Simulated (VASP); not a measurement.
# FeI2 (P-3m1) in VASP: a series of runs

Runs on FeI2. Level: PBEsol. Tasks: single point.

Program: VASP 6.6.1. These are calculated values, not measurements. Logs are shortened: lines on timing, memory, paths and dates and some standing lists are left out, and cuts for length are marked.

## (1) The cell of the first run

The structure is trigonal, space group P-3m1 (No. 164). Conventional cell: a = 4.040 Å, b = 4.040 Å, c = 6.750 Å, α = 90.00°, β = 90.00°, γ = 120.00°. Within 3.8 Å of Fe (site symmetry -3m) lie 6 I at 2.88 Å. I (site symmetry 3m) has 3 Fe at 2.88 Å within 3.8 Å.

## (2) Single point, PBEsol, collinear spin, ferromagnetic start

The input, INCAR:

```
SYSTEM = FeI2
ALGO = Normal ; EDIFF = 1E-6
ENCUT = 520 ; GGA = PS
ISIF = 2 ; ISMEAR = -1
ISPIN = 2 ; LASPH = .True.
LCHARG = .False. ; LMAXMIX = 4
LORBIT = 11 ; LREAL = .False.
LWAVE = .False. ; MAGMOM = 1.166 0.077 0.077
NBANDS = 22 ; NELM = 150
NUPDOWN = 1.32 ; PREC = Accurate
SIGMA = 0.05
```

The input, KPOINTS:

```
k-points
0
Gamma
  8 8 5
  0 0 0
```

The input, POSCAR:

```
FeI2
1.0
    4.0400000000      0.0000000000      0.0000000000
   -2.0200000000      3.4987426313      0.0000000000
    0.0000000000      0.0000000000      6.7500000000
Fe I
1 2
Direct
    0.0000000000      0.0000000000      0.0000000000
    0.3333333333      0.6666666667      0.2500000000
    0.6666666667      0.3333333333      0.7500000000
```

Potentials or basis: VASP PAW PBE potentials, release 64 (Fe, I).

The run is started by

```
$ cat potpaw_PBE.64/Fe/POTCAR potpaw_PBE.64/I/POTCAR > POTCAR
$ mpirun -np 1 vasp_std > vasp.out
```

OUTCAR:

```text
SYSTEM = FeI2
   EDIFF = 1E-6
   ENCUT = 520
   GGA = PS
   ISIF = 2
   ISMEAR = -1
   ISPIN = 2
   LASPH = .True.
   LORBIT = 11
   LREAL = .False.
   NELM = 150
   NUPDOWN = 1.32
   PREC = Accurate

 ion  position               nearest neighbor table
   1  0.000  0.000  0.000-   2 2.88   3 2.88   3 2.88   2 2.88   3 2.88   2 2.88
   2  0.333  0.667  0.250-   1 2.88   1 2.88   1 2.88
   3  0.667  0.333  0.750-   1 2.88   1 2.88   1 2.88

  LATTYP: Found a hexagonal cell.
 ALAT       =     4.0400000000
 C/A-ratio  =     1.6707920792

  Lattice vectors:

 A1 = (   4.0400000000,   0.0000000000,   0.0000000000)
 A2 = (  -2.0200000000,   3.4987426313,   0.0000000000)
 A3 = (   0.0000000000,   0.0000000000,   6.7500000000)

Analysis of symmetry for initial positions (statically):
=====================================================================
 Subroutine PRICEL returns:
 Original cell was already a primitive cell.

 Routine SETGRP: Setting up the symmetry group for a
 hexagonal supercell.

 Subroutine GETGRP returns: Found 12 space group operations
 (whereof 12 operations were pure point group operations)
 out of a pool of 24 trial point group operations.

The static configuration has the point symmetry D_3d.

Analysis of symmetry for dynamics (positions and initial velocities):
=====================================================================
 Subroutine PRICEL returns:
 Original cell was already a primitive cell.

 Routine SETGRP: Setting up the symmetry group for a
 hexagonal supercell.

 Subroutine GETGRP returns: Found 12 space group operations
 (whereof 12 operations were pure point group operations)
 out of a pool of 24 trial point group operations.

The dynamic configuration has the point symmetry D_3d.

Analysis of structural, dynamic, and magnetic symmetry:
=====================================================================
 Subroutine PRICEL returns:
 Original cell was already a primitive cell.

 Routine SETGRP: Setting up the symmetry group for a
 hexagonal supercell.

 Subroutine GETGRP returns: Found 12 space group operations
 (whereof 12 operations were pure point group operations)
 out of a pool of 24 trial point group operations.

The overall configuration has the point symmetry D_3d.

 Subroutine INISYM returns: Found 12 space group operations
 (whereof 12 operations are pure point group operations),
 and found     1 'primitive' translations

----------------------------------------------------------------------------------------

                                     Primitive cell

  volume of cell :      95.4107

  direct lattice vectors                    reciprocal lattice vectors
     4.040000000  0.000000000  0.000000000     0.247524752  0.142908482  0.000000000
    -2.020000000  3.498742631  0.000000000     0.000000000  0.285816965  0.000000000
     0.000000000  0.000000000  6.750000000     0.000000000  0.000000000  0.148148148

  length of vectors
     4.040000000  4.040000000  6.750000000     0.285816965  0.285816965  0.148148148

  position of ions in fractional coordinates (direct lattice)
     0.000000000  0.000000000  0.000000000
     0.333333333  0.666666667  0.250000000
     0.666666667  0.333333333  0.750000000

  ion indices of the primitive-cell ions
   primitive index   ion index
                 1           1
                 2           2
                 3           3

----------------------------------------------------------------------------------------

 KPOINTS: k-points

Automatic generation of k-mesh.
 Grid dimensions read from file:
 generate k-points for:    8    8    5

 Generating k-lattice:

  Cartesian coordinates                     Fractional coordinates (reciprocal lattice)
     0.030940594  0.017863560  0.000000000     0.125000000 -0.000000000  0.000000000
     0.000000000  0.035727121  0.000000000     0.000000000  0.125000000  0.000000000
     0.000000000  0.000000000  0.029629630     0.000000000  0.000000000  0.200000000

  Length of vectors
     0.035727121  0.035727121  0.029629630

  Shift w.r.t. Gamma in fractional coordinates (k-lattice)
     0.000000000  0.000000000  0.000000000

 Subroutine IBZKPT returns following result:
 ===========================================

 Found     40 irreducible k-points:

 Following reciprocal coordinates:
            Coordinates               Weight
  0.000000  0.000000  0.000000      1.000000
  0.125000  0.000000  0.000000      6.000000
  0.250000  0.000000  0.000000      6.000000
  0.375000  0.000000  0.000000      6.000000
  0.500000  0.000000  0.000000      3.000000
  0.125000  0.125000  0.000000      6.000000
[... 16 lines left out ...]
 -0.125000  0.500000  0.200000     12.000000
  0.250000  0.250000  0.200000     12.000000
 [... further k-points ...]
   k-points           NKPTS =     40   k-points in BZ     NKDIM =     40   number of bands    NBANDS=     22
   number of dos      NEDOS =    301   number of ions     NIONS =      3
   total plane-waves  NPLWV =  45000
   dimension x,y,z NGX =    30 NGY =   30 NGZ =   50
   dimension x,y,z NGXF=    60 NGYF=   60 NGZF=  100
   ions per type =               1   2
   NGX,Y,Z   is equivalent  to a cutoff of  12.34, 12.34, 12.31 a.u.
   NGXF,Y,Z  is equivalent  to a cutoff of  24.69, 24.69, 24.63 a.u.
 SYSTEM =  FeI2
   PREC   = accura    normal or accurate (medium, high low for compatibility)
   ISTART =      0    job   : 0-new  1-cont  2-samecut
   ICHARG =      2    charge: 1-file 2-atom 10-const
   ISPIN  =      2    spin polarized calculation?
   LNONCOLLINEAR =      F non collinear calculations
   LSORBIT =      F    spin-orbit coupling
   LASPH  =      T    aspherical Exc in radial PAW
   ENCUT  =  520.0 eV  38.22 Ry    6.18 a.u.   7.51  7.51 12.55*2*pi/ulx,y,z
   NELM   =    150;   NELMIN=  2; NELMDL= -5     # of ELM steps
   EDIFF  = 0.1E-05   stopping-criterion for ELM
   LREAL  =      F    real-space projection
   EDIFFG = 0.1E-04   stopping-criterion for IOM
   NSW    =      0    number of steps for IOM
   IBRION =     -1    ionic relax: 0-MD 1-quasi-New 2-CG
   NFREE  =      0    steps in history (QN), initial steepest desc. (CG)
   ISIF   =      2    stress and relaxation
   ISYM   =      2    0-nonsym 1-usesym 2-fastsym
   POTIM  = 0.5000    time-step for ionic-motion
   TEBEG  =    0.0;   TEEND  =   0.0 temperature during run
   PSTRESS=    0.0 pullay stress
   NELECT =      22.0000    total number of electrons
   NUPDOWN=       1.3200    fix difference up-down
   EMIN   =  10.00;   EMAX   =-10.00  energy-range for DOS
   EFERMI =   0.00;   METHOD = LEGACY
   ISMEAR =    -1;   SIGMA  =   0.05  broadening in eV -4-tet -1-fermi 0-gaus
   EFERMI_NEDOS =   21; number of points for ismear=-14 and -15
   IALGO  =     38    algorithm
   IMIX   =      4    mixing-type and parameters
     AMIX     =   0.40;   BMIX     =  1.00
     AMIX_MAG =   1.60;   BMIX_MAG =  1.00
  volume/ion in A,a.u.               =      31.80       214.62
  Fermi-wavevector in a.u.,A,eV,Ry     =   1.003884  1.897065 13.711710  1.007782
  Thomas-Fermi vector in A             =   2.136464
   LORBIT       =     11    0 simple, 1 ext, 2 COOP (PROOUT), +10 PAW based schemes
   GGA     = PS    functional components
   LHFCALC =     F    Hartree Fock is set to
   AEXX    =    0.0000 exact exchange contribution
   IVDW    =     0    specifies the selected vdW correction
   LEPSILON=     F    determine dielectric tensor
   LRPA    =     F    only Hartree local field effects (RPA)
 spin polarized calculation
  energy-cutoff  :      520.00
  volume of cell :       95.41
 maximum number of plane-waves:      2590
   NGX = 15   NGY = 15   NGZ = 25

 number of electron      22.0000003 magnetization       1.3200003

 Free energy of the ion-electron system (eV)
  ---------------------------------------------------
  ext. energy  EPLUGINS =         0.00000000
  ---------------------------------------------------
  free energy    TOTEN  =       -11.37143824 eV

  energy without entropy =      -11.31513107  energy(sigma->0) =      -11.34328466

 E-fermi :   4.2915     XC(G=0):  -9.0365

 val. band max:        4.2701359182   @ k =   0.2500   0.0000   0.0000
 cond. band min:       3.7403540473   @ k =   0.2500   0.2500   0.4000
 fundamental gap:     -0.5297818709
 Fermi energy:         3.7231682960

 spin component 1

 k-point     1 :       0.0000    0.0000    0.0000
  band No.  band energies     occupation
      1      -9.7182      1.00000
      2      -8.9537      1.00000
      3      -1.2835      1.00000
      4       1.0448      1.00000
      5       1.0448      1.00000
      6       2.4633      1.00000
[... 14 lines left out ...]
     21      12.9683      0.00000
     22      13.4628      0.00000
[... 552 lines left out ...]
  band No.  band energies     occupation
      1      -8.9113      1.00000
      2      -8.7092      1.00000
      3      -0.7159      1.00000
      4      -0.2583      1.00000
      5       0.4179      1.00000
      6       0.6488      1.00000
[... 14 lines left out ...]
     21      13.2751      0.00000
     22      13.9606      0.00000

 [... further k-points ...]

 spin component 2

 k-point     1 :       0.0000    0.0000    0.0000
  band No.  band energies     occupation
      1      -9.7603      1.00000
      2      -9.0129      1.00000
      3      -1.2046      1.00000
      4       1.6371      1.00000
      5       1.6371      1.00000
      6       2.6151      1.00000
[... 14 lines left out ...]
     21      13.1421      0.00000
     22      13.6315      0.00000
[... 552 lines left out ...]
  band No.  band energies     occupation
      1      -8.9642      1.00000
      2      -8.7632      1.00000
      3      -0.6695      1.00000
      4      -0.2489      1.00000
      5       0.4803      1.00000
      6       0.7652      1.00000
[... 14 lines left out ...]
     21      13.3705      0.00000
     22      13.9886      0.00000

 [... further k-points ...]

------------------------ aborting loop because EDIFF is reached ----------------------------------------

  FORCE on cell =-STRESS in cart. coord.  units (eV):
  Direction    XX          YY          ZZ          XY          YZ          ZX
  --------------------------------------------------------------------------------------
  -------------------------------------------------------------------------------------
  Total       -4.1216419     -4.1216419     -5.0440593     -0.0000000     -0.0000000      0.0000000
  in kB      -69.2123670    -69.2123670    -84.7019926     -0.0000000     -0.0000000      0.0000000
  external PRESSURE =     -74.3755756 kB  Pullay stress =       0.0000000 kB

 VOLUME and BASIS-vectors are now :
 -----------------------------------------------------------------------------
  energy-cutoff  :      520.00
  volume of cell :       95.41
      direct lattice vectors                 reciprocal lattice vectors
     4.040000000  0.000000000  0.000000000     0.247524752  0.142908482  0.000000000
    -2.020000000  3.498742631  0.000000000     0.000000000  0.285816965  0.000000000
     0.000000000  0.000000000  6.750000000     0.000000000  0.000000000  0.148148148

 POSITION                                       TOTAL-FORCE (eV/Angst)
 -----------------------------------------------------------------------------------
      0.00000      0.00000      0.00000         0.000000      0.000000      0.000000
     -0.00000      2.33250      1.68750         0.000000      0.000000     -1.434761
      2.02000      1.16625      5.06250        -0.000000      0.000000      1.434761
 -----------------------------------------------------------------------------------
    total drift:                                0.000000      0.000000     -0.000000

  FREE ENERGIE OF THE ION-ELECTRON SYSTEM (eV)
  ---------------------------------------------------
  free  energy   TOTEN  =       -11.3714382442 eV

  energy  without entropy=      -11.3151310713  energy(sigma->0) =      -11.34328466

 total charge

# of ion       s       p       d       tot
------------------------------------------
    1        0.253   0.225   6.231   6.709
    2        1.515   2.683   0.025   4.223
    3        1.515   2.683   0.025   4.223
--------------------------------------------------
tot          3.282   5.592   6.281  15.154

 magnetization (x)

# of ion       s       p       d       tot
------------------------------------------
    1        0.015   0.010   1.409   1.435
    2        0.001  -0.066   0.001  -0.064
    3        0.001  -0.066   0.001  -0.064
--------------------------------------------------
tot          0.018  -0.122   1.412   1.308
```

Wall time 3.5 min (1 thread of AMD EPYC 9R45 (Zen 5), shared host); peak memory 0.29 GiB.

What came out:

```yaml
Free_energy: -11.3714 eV
Pressure: -7.4 GPa
Largest_force: 1.435 eV/Å
Net_moment: 1.32 μB per cell
Site_moments: Fe +1.44; I -0.06 μB
Valence_electrons_inside_the_program's_atomic_spheres: Fe 6.71; I 4.22
```

Forces on the atoms (eV/Å):
```
Fe   0.000  0.000  0.000
I    0.000  0.000 -1.435
I    0.000  0.000  1.435
```

Caveat: the cell stands under tension; the PAW data sets were made with another functional, which shifts forces and pressure a little; spin-orbit coupling is left out, which moves the levels of the heavy elements; this functional lacks dispersion, which binds the layers, so the pressure and a relaxed spacing across them are unreliable; the total moment is fixed, so each spin has its own Fermi level.

(Continued in part 2 of 2.)
